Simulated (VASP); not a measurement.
# NbTc (Cmmm) in VASP: a series of runs

Runs on NbTc. Level: PBEsol. Tasks: single point.

Everything below comes from runs of VASP 6.6.1. Logs are shortened: lines on timing, memory, paths and dates and some standing lists are left out, and cuts for length are marked.

## 1. The crystal as given

Symmetry: Cmmm, No. 65, orthorhombic system. Conventional cell: a = 3.122 Å, b = 4.503 Å, c = 4.324 Å, α = 90.00°, β = 90.00°, γ = 90.00°. Around Nb (site symmetry mmm) lie 4 Tc at 2.67 Å and 4 Nb at 2.74 Å. Tc (site symmetry mmm) is surrounded by 4 Nb at 2.67 Å and 4 Tc at 2.74 Å.

The cell comes from a database or a generator and needn't be the stable form of this composition.

## 2. Single point, PBEsol

Input file INCAR:

```
PREC = Accurate ; ENCUT = 520
EDIFF = 1E-6 ; ISMEAR = -1
SIGMA = 0.15 ; LREAL = F
LASPH = T ; NELM = 60
ALGO = Normal ; ISIF = 2
LWAVE = F ; LCHARG = F
GGA = PS ; NBANDS = 20
```

Input file KPOINTS:

```
Automatic mesh
0
Gamma
  9 9 5
```

Input file POSCAR:

```
NbTc
1.0
    1.5608068734     -2.2514718960      0.0000000000
    1.5608068734      2.2514718960      0.0000000000
    0.0000000000      0.0000000000      4.3243564281
Nb Tc
1 1
Direct
    0.0000000000      0.0000000000      0.0000000000
    0.5000000000      0.5000000000      0.5000000000
```

Potentials or basis: VASP PAW PBE potentials, release 64 (Nb_sv, Tc_pv).

Run with:

```
$ cat potpaw_PBE.64/Nb_sv/POTCAR potpaw_PBE.64/Tc_pv/POTCAR > POTCAR
$ mpirun -np 1 vasp_std > vasp.out
```

OUTCAR:

```text
PREC = Accurate
   ENCUT = 520
   EDIFF = 1E-6
   ISMEAR = -1
   LREAL = F
   LASPH = T
   NELM = 60
   ISIF = 2
   GGA = PS

 ion  position               nearest neighbor table
   1  0.000  0.000  0.000-   2 2.67   2 2.67   2 2.67   2 2.67   2 3.12   2 3.12   2 3.12   2 3.12

   2  0.500  0.500  0.500-   1 2.67   1 2.67   1 2.67   1 2.67   1 3.12   1 3.12   1 3.12   1 3.12

  LATTYP: Found a base centered orthorhombic cell.
 ALAT       =     3.1216137468
 B/A-ratio  =     1.4425051135
 C/A-ratio  =     1.3852951643

  Lattice vectors:

 A1 = (   1.5608068734,  -2.2514718960,   0.0000000000)
 A2 = (   1.5608068734,   2.2514718960,   0.0000000000)
 A3 = (   0.0000000000,   0.0000000000,   4.3243564281)

Analysis of symmetry for initial positions (statically):
=====================================================================
 Subroutine PRICEL returns:
 Original cell was already a primitive cell.

 Routine SETGRP: Setting up the symmetry group for a
 base centered orthorhombic supercell.

 Subroutine GETGRP returns: Found  8 space group operations
 (whereof  8 operations were pure point group operations)
 out of a pool of  8 trial point group operations.

The static configuration has the point symmetry D_2h.

Analysis of symmetry for dynamics (positions and initial velocities):
=====================================================================
 Subroutine PRICEL returns:
 Original cell was already a primitive cell.

 Routine SETGRP: Setting up the symmetry group for a
 base centered orthorhombic supercell.

 Subroutine GETGRP returns: Found  8 space group operations
 (whereof  8 operations were pure point group operations)
 out of a pool of  8 trial point group operations.

The dynamic configuration has the point symmetry D_2h.

 Subroutine INISYM returns: Found  8 space group operations
 (whereof  8 operations are pure point group operations),
 and found     1 'primitive' translations

----------------------------------------------------------------------------------------

                                     Primitive cell

  volume of cell :      30.3926

  direct lattice vectors                    reciprocal lattice vectors
     1.560806873 -2.251471896  0.000000000     0.320347128 -0.222076945  0.000000000
     1.560806873  2.251471896  0.000000000     0.320347128  0.222076945  0.000000000
     0.000000000  0.000000000  4.324356428     0.000000000  0.000000000  0.231248283

  length of vectors
     2.739570002  2.739570002  4.324356428     0.389795398  0.389795398  0.231248283

  position of ions in fractional coordinates (direct lattice)
     0.000000000  0.000000000  0.000000000
     0.500000000  0.500000000  0.500000000

  ion indices of the primitive-cell ions
   primitive index   ion index
                 1           1
                 2           2

----------------------------------------------------------------------------------------

 KPOINTS: Automatic mesh

Automatic generation of k-mesh.
 Grid dimensions read from file:
 generate k-points for:    9    9    5

 Generating k-lattice:

  Cartesian coordinates                     Fractional coordinates (reciprocal lattice)
     0.035594125 -0.024675216  0.000000000     0.111111111  0.000000000  0.000000000
     0.035594125  0.024675216  0.000000000     0.000000000  0.111111111  0.000000000
     0.000000000  0.000000000  0.046249657     0.000000000  0.000000000  0.200000000

  Length of vectors
     0.043310600  0.043310600  0.046249657

  Shift w.r.t. Gamma in fractional coordinates (k-lattice)
     0.000000000  0.000000000  0.000000000

 Subroutine IBZKPT returns following result:
 ===========================================

 Found     75 irreducible k-points:

 Following reciprocal coordinates:
            Coordinates               Weight
  0.000000  0.000000  0.000000      1.000000
  0.111111 -0.000000  0.000000      4.000000
  0.222222 -0.000000  0.000000      4.000000
  0.333333  0.000000  0.000000      4.000000
  0.444444 -0.000000  0.000000      4.000000
  0.111111  0.111111  0.000000      2.000000
[... 16 lines left out ...]
 -0.333333  0.333333  0.000000      2.000000
  0.444444  0.444444  0.000000      2.000000
 [... further k-points ...]
   k-points           NKPTS =     75   k-points in BZ     NKDIM =     75   number of bands    NBANDS=     20
   number of dos      NEDOS =    301   number of ions     NIONS =      2
   total plane-waves  NPLWV =  12800
   dimension x,y,z NGX =    20 NGY =   20 NGZ =   32
   dimension x,y,z NGXF=    40 NGYF=   40 NGZF=   64
   ions per type =               1   1
   NGX,Y,Z   is equivalent  to a cutoff of  12.14, 12.14, 12.30 a.u.
   NGXF,Y,Z  is equivalent  to a cutoff of  24.27, 24.27, 24.60 a.u.
 SYSTEM =  unknown system
   PREC   = accura    normal or accurate (medium, high low for compatibility)
   ISTART =      0    job   : 0-new  1-cont  2-samecut
   ICHARG =      2    charge: 1-file 2-atom 10-const
   ISPIN  =      1    spin polarized calculation?
   LNONCOLLINEAR =      F non collinear calculations
   LSORBIT =      F    spin-orbit coupling
   LASPH  =      T    aspherical Exc in radial PAW
   ENCUT  =  520.0 eV  38.22 Ry    6.18 a.u.   5.09  5.09  8.04*2*pi/ulx,y,z
   NELM   =     60;   NELMIN=  2; NELMDL= -5     # of ELM steps
   EDIFF  = 0.1E-05   stopping-criterion for ELM
   LREAL  =      F    real-space projection
[... 7 lines left out ...]
   TEBEG  =    0.0;   TEEND  =   0.0 temperature during run
   PSTRESS=    0.0 pullay stress
   NELECT =      26.0000    total number of electrons
   NUPDOWN=      -1.0000    fix difference up-down
   EMIN   =  10.00;   EMAX   =-10.00  energy-range for DOS
   EFERMI =   0.00;   METHOD = LEGACY
   ISMEAR =    -1;   SIGMA  =   0.15  broadening in eV -4-tet -1-fermi 0-gaus
   EFERMI_NEDOS =   21; number of points for ismear=-14 and -15
   IALGO  =     38    algorithm
   IMIX   =      4    mixing-type and parameters
     AMIX     =   0.40;   BMIX     =  1.00
     AMIX_MAG =   1.60;   BMIX_MAG =  1.00
  volume/ion in A,a.u.               =      15.20       102.55
  Fermi-wavevector in a.u.,A,eV,Ry     =   1.554093  2.936809 32.860842  2.415204
  Thomas-Fermi vector in A             =   2.658229
   LORBIT       =      0    0 simple, 1 ext, 2 COOP (PROOUT), +10 PAW based schemes
   GGA     = PS    functional components
   LHFCALC =     F    Hartree Fock is set to
   AEXX    =    0.0000 exact exchange contribution
   IVDW    =     0    specifies the selected vdW correction
   LEPSILON=     F    determine dielectric tensor
   LRPA    =     F    only Hartree local field effects (RPA)
 non-spin polarized calculation
  energy-cutoff  :      520.00
  volume of cell :       30.39
 maximum number of plane-waves:       836
   NGX = 11   NGY = 11   NGZ = 17

 number of electron      26.0000002 magnetization

 Free energy of the ion-electron system (eV)
  ---------------------------------------------------
  ext. energy  EPLUGINS =         0.00000000
  ---------------------------------------------------
  free energy    TOTEN  =       -22.54167196 eV

  energy without entropy =      -22.44218168  energy(sigma->0) =      -22.49192682

 E-fermi :  13.0706     XC(G=0): -13.5722

 val. band max:       13.0398324871   @ k =   0.1111   0.1111   0.0000
 cond. band min:      13.1083278839   @ k =  -0.4444   0.1111   0.4000
 fundamental gap:      0.0684953968
 Fermi energy:        13.0705835860

 k-point     1 :       0.0000    0.0000    0.0000
  band No.  band energies     occupation
      1     -41.6215      2.00000
      2     -26.0393      2.00000
      3     -25.6943      2.00000
      4     -25.5003      2.00000
      5     -17.7200      2.00000
      6     -17.0473      2.00000
[... 12 lines left out ...]
     19      18.8285      0.00000
     20      24.8018      0.00000

 k-point     2 :       0.1111   -0.0000    0.0000
  band No.  band energies     occupation
      1     -41.5976      2.00000
      2     -26.0228      2.00000
      3     -25.7435      2.00000
      4     -25.5399      2.00000
      5     -17.7113      2.00000
      6     -17.1725      2.00000
[... 12 lines left out ...]
     19      19.7641      0.00000
     20      25.3310      0.00000

 k-point     3 :       0.2222   -0.0000    0.0000
  band No.  band energies     occupation
      1     -41.5366      2.00000
      2     -25.9806      2.00000
      3     -25.9165      2.00000
      4     -25.5878      2.00000
      5     -17.6893      2.00000
      6     -17.5880      2.00000
[... 12 lines left out ...]
     19      21.9306      0.00000
     20      24.4606      0.00000

 k-point     4 :       0.3333    0.0000    0.0000
  band No.  band energies     occupation
      1     -41.4662      2.00000
      2     -26.1378      2.00000
      3     -25.9323      2.00000
      4     -25.6114      2.00000
      5     -18.0735      2.00000
      6     -17.6642      2.00000
[... 12 lines left out ...]
     19      23.4887      0.00000
     20      24.3814      0.00000

 k-point     5 :       0.4444   -0.0000    0.0000
  band No.  band energies     occupation
      1     -41.4197      2.00000
      2     -26.2834      2.00000
      3     -25.9005      2.00000
      4     -25.6222      2.00000
      5     -18.3814      2.00000
      6     -17.6478      2.00000
[... 12 lines left out ...]
     19      21.5327      0.00000
     20      24.4814      0.00000
[... 353 lines left out ...]
      6     -17.7574      2.00000
[... 12 lines left out ...]
     19      20.6045      0.00000
     20      24.4740      0.00000

 k-point    22 :      -0.4444    0.3333    0.0000
  band No.  band energies     occupation
      1     -41.3234      2.00000
      2     -26.2360      2.00000
      3     -25.9739      2.00000
      4     -25.8819      2.00000
      5     -18.2671      2.00000
      6     -17.6257      2.00000
[... 12 lines left out ...]
     19      23.2290      0.00000
     20      23.6842      0.00000

 k-point    23 :      -0.3333    0.3333    0.0000
  band No.  band energies     occupation
      1     -41.3666      2.00000
      2     -26.1279      2.00000
      3     -25.9398      2.00000
      4     -25.9075      2.00000
      5     -18.0610      2.00000
      6     -17.5384      2.00000
[... 12 lines left out ...]
     19      22.2765      0.00000
     20      23.9371      0.00000

 k-point    24 :       0.4444    0.4444    0.0000
  band No.  band energies     occupation
      1     -41.2847      2.00000
      2     -26.3031      2.00000
      3     -26.0306      2.00000
      4     -25.8627      2.00000
      5     -18.4024      2.00000
      6     -17.7312      2.00000
[... 12 lines left out ...]
     19      21.7252      0.00000
     20      23.6099      0.00000

 [... further k-points ...]

------------------------ aborting loop because EDIFF is reached ----------------------------------------

  FORCE on cell =-STRESS in cart. coord.  units (eV):
  Direction    XX          YY          ZZ          XY          YZ          ZX
  --------------------------------------------------------------------------------------
  -------------------------------------------------------------------------------------
  Total        1.3673345      1.6031812      1.3726353      0.0000000      0.0000000      0.0000000
  in kB       72.0805643     84.5134852     72.3599996      0.0000000      0.0000000      0.0000000
  external PRESSURE =      76.3180163 kB  Pullay stress =       0.0000000 kB

 VOLUME and BASIS-vectors are now :
 -----------------------------------------------------------------------------
  energy-cutoff  :      520.00
  volume of cell :       30.39
      direct lattice vectors                 reciprocal lattice vectors
     1.560806873 -2.251471896  0.000000000     0.320347128 -0.222076945  0.000000000
     1.560806873  2.251471896  0.000000000     0.320347128  0.222076945  0.000000000
     0.000000000  0.000000000  4.324356428     0.000000000  0.000000000  0.231248283

 POSITION                                       TOTAL-FORCE (eV/Angst)
 -----------------------------------------------------------------------------------
      0.00000      0.00000      0.00000        -0.000000     -0.000000      0.000000
      1.56081      0.00000      2.16218         0.000000      0.000000      0.000000
 -----------------------------------------------------------------------------------
    total drift:                                0.000000      0.000000      0.000000

  FREE ENERGIE OF THE ION-ELECTRON SYSTEM (eV)
  ---------------------------------------------------
  free  energy   TOTEN  =       -22.5416719633 eV

  energy  without entropy=      -22.4421816810  energy(sigma->0) =      -22.49192682
```

Run time: 16 s. Hardware: 1 thread of Intel Xeon 6975P-C (Granite Rapids), shared host; peak memory 0.17 GiB.

What came out:

* Free energy: -22.5417 eV
* Pressure: 7.6 GPa
* Band gap on the k mesh: none (metal or under the smearing width)

Levels at points of the mesh, in eV from the Fermi level:
| k point | band 11 | band 12 | band 13 | band 14 | band 15 | band 16 |
| --- | --- | --- | --- | --- | --- | --- |
| (0.00, 0.00, 0.00) | -1.74 | -1.41 | -0.69 | 0.77 | 1.00 | 2.31 |

Caveat: the PAW data sets were made with another functional, which shifts forces and pressure a little.

## 3. Single point, PBEsol

This run uses another cell than the first one, of 15.52 Å³/atom, 1.021 times its volume.

Input file INCAR:

```
ALGO = Normal
EDIFF = 1E-6
ENCUT = 520
GGA = PS
ISIF = 2
ISMEAR = -1
LASPH = True
LCHARG = False
LREAL = False
LWAVE = False
NBANDS = 20
NELM = 60
PREC = Accurate
SIGMA = 0.15
```

Input file KPOINTS:

```
k-points
0
Gamma
  9 9 5
```

Input file POSCAR:

```
NbTc
1.0
    1.5717988332     -2.2673278543      0.0000000000
    1.5717988332      2.2673278543      0.0000000000
    0.0000000000      0.0000000000      4.3548106458
Nb Tc
1 1
Direct
    0.0000000000      0.0000000000      0.0000000000
    0.5000000000      0.5000000000      0.5000000000
```

Potentials or basis: VASP PAW PBE potentials, release 64 (Nb_sv, Tc_pv).

Run with:

```
$ cat potpaw_PBE.64/Nb_sv/POTCAR potpaw_PBE.64/Tc_pv/POTCAR > POTCAR
$ mpirun -np 1 vasp_std > vasp.out
```

OUTCAR:

```text
EDIFF = 1E-6
   ENCUT = 520
   GGA = PS
   ISIF = 2
   ISMEAR = -1
   LASPH = True
   LREAL = False
   NELM = 60
   PREC = Accurate

 ion  position               nearest neighbor table
   1  0.000  0.000  0.000-   2 2.69   2 2.69   2 2.69   2 2.69   2 3.14   2 3.14   2 3.14   2 3.14

   2  0.500  0.500  0.500-   1 2.69   1 2.69   1 2.69   1 2.69   1 3.14   1 3.14   1 3.14   1 3.14

  LATTYP: Found a base centered orthorhombic cell.
 ALAT       =     3.1435976664
 B/A-ratio  =     1.4425051135
 C/A-ratio  =     1.3852951643

  Lattice vectors:

 A1 = (   1.5717988332,  -2.2673278543,   0.0000000000)
 A2 = (   1.5717988332,   2.2673278543,   0.0000000000)
 A3 = (   0.0000000000,   0.0000000000,   4.3548106458)

Analysis of symmetry for initial positions (statically):
=====================================================================
 Subroutine PRICEL returns:
 Original cell was already a primitive cell.

 Routine SETGRP: Setting up the symmetry group for a
 base centered orthorhombic supercell.

 Subroutine GETGRP returns: Found  8 space group operations
 (whereof  8 operations were pure point group operations)
 out of a pool of  8 trial point group operations.

The static configuration has the point symmetry D_2h.

Analysis of symmetry for dynamics (positions and initial velocities):
=====================================================================
 Subroutine PRICEL returns:
 Original cell was already a primitive cell.

 Routine SETGRP: Setting up the symmetry group for a
 base centered orthorhombic supercell.

 Subroutine GETGRP returns: Found  8 space group operations
 (whereof  8 operations were pure point group operations)
 out of a pool of  8 trial point group operations.
[... 112 lines left out ...]
   NELECT =      26.0000    total number of electrons
   NUPDOWN=      -1.0000    fix difference up-down
   EMIN   =  10.00;   EMAX   =-10.00  energy-range for DOS
   EFERMI =   0.00;   METHOD = LEGACY
   ISMEAR =    -1;   SIGMA  =   0.15  broadening in eV -4-tet -1-fermi 0-gaus
   EFERMI_NEDOS =   21; number of points for ismear=-14 and -15
   IALGO  =     38    algorithm
   IMIX   =      4    mixing-type and parameters
     AMIX     =   0.40;   BMIX     =  1.00
     AMIX_MAG =   1.60;   BMIX_MAG =  1.00
  volume/ion in A,a.u.               =      15.52       104.73
  Fermi-wavevector in a.u.,A,eV,Ry     =   1.543224  2.916271 32.402842  2.381542
  Thomas-Fermi vector in A             =   2.648918
   LORBIT       =      0    0 simple, 1 ext, 2 COOP (PROOUT), +10 PAW based schemes
   GGA     = PS    functional components
   LHFCALC =     F    Hartree Fock is set to
   AEXX    =    0.0000 exact exchange contribution
   IVDW    =     0    specifies the selected vdW correction
   LEPSILON=     F    determine dielectric tensor
   LRPA    =     F    only Hartree local field effects (RPA)
 non-spin polarized calculation
  energy-cutoff  :      520.00
  volume of cell :       31.04
 maximum number of plane-waves:       855
 NGX is ok and might be reduce to    24
   NGX = 11   NGY = 11   NGZ = 17

 number of electron      26.0000001 magnetization

 Free energy of the ion-electron system (eV)
  ---------------------------------------------------
  ext. energy  EPLUGINS =         0.00000000
  ---------------------------------------------------
  free energy    TOTEN  =       -22.56146355 eV

  energy without entropy =      -22.45993292  energy(sigma->0) =      -22.51069824

 E-fermi :  12.7188     XC(G=0): -13.4540

 val. band max:       12.7079376909   @ k =   0.1111   0.1111   0.0000
 cond. band min:      12.7293551766   @ k =   0.3333  -0.0000   0.4000
 fundamental gap:      0.0214174857
 Fermi energy:        12.7187835588

 k-point     1 :       0.0000    0.0000    0.0000
  band No.  band energies     occupation
      1     -41.9848      2.00000
      2     -26.3564      2.00000
      3     -26.0463      2.00000
      4     -25.8655      2.00000
      5     -18.0830      2.00000
      6     -17.4444      2.00000
[... 541 lines left out ...]
     19      21.2126      0.00000
     20      23.0622      0.00000

 [... further k-points ...]

------------------------ aborting loop because EDIFF is reached ----------------------------------------

  FORCE on cell =-STRESS in cart. coord.  units (eV):
  Direction    XX          YY          ZZ          XY          YZ          ZX
  --------------------------------------------------------------------------------------
  -------------------------------------------------------------------------------------
  Total        0.2969341      0.5601725      0.2379140     -0.0000000      0.0000000      0.0000000
  in kB       15.3271031     28.9149052     12.2806142     -0.0000000      0.0000000      0.0000000
  external PRESSURE =      18.8408742 kB  Pullay stress =       0.0000000 kB

 VOLUME and BASIS-vectors are now :
 -----------------------------------------------------------------------------
  energy-cutoff  :      520.00
  volume of cell :       31.04
      direct lattice vectors                 reciprocal lattice vectors
     1.571798833 -2.267327854  0.000000000     0.318106865 -0.220523908  0.000000000
     1.571798833  2.267327854  0.000000000     0.318106865  0.220523908  0.000000000
     0.000000000  0.000000000  4.354810646     0.000000000  0.000000000  0.229631109

 POSITION                                       TOTAL-FORCE (eV/Angst)
 -----------------------------------------------------------------------------------
      0.00000      0.00000      0.00000         0.000000      0.000000      0.000000
      1.57180      0.00000      2.17741         0.000000      0.000000      0.000000
 -----------------------------------------------------------------------------------
    total drift:                                0.000000      0.000000     -0.000000

  FREE ENERGIE OF THE ION-ELECTRON SYSTEM (eV)
  ---------------------------------------------------
  free  energy   TOTEN  =       -22.5614635530 eV

  energy  without entropy=      -22.4599329238  energy(sigma->0) =      -22.51069824
```

Run time: 16 s. Hardware: 1 thread of Intel Xeon 6975P-C (Granite Rapids), shared host; peak memory 0.18 GiB.

What came out:

```yaml
Free_energy: -22.5615 eV
Pressure: 1.9 GPa
Band_gap_on_the_k_mesh: none (metal or under the smearing width)
```

Levels at points of the mesh, in eV from the Fermi level:
```csv
k point,band 9,band 10,band 11,band 12,band 13,band 14,band 15,band 16,band 17,band 18
"(0.00, 0.00, 0.00)",-5.26,-3.35,-1.68,-1.36,-0.65,0.75,0.98,2.22,2.87,3.52
```

Caveat: the PAW data sets were made with another functional, which shifts forces and pressure a little.
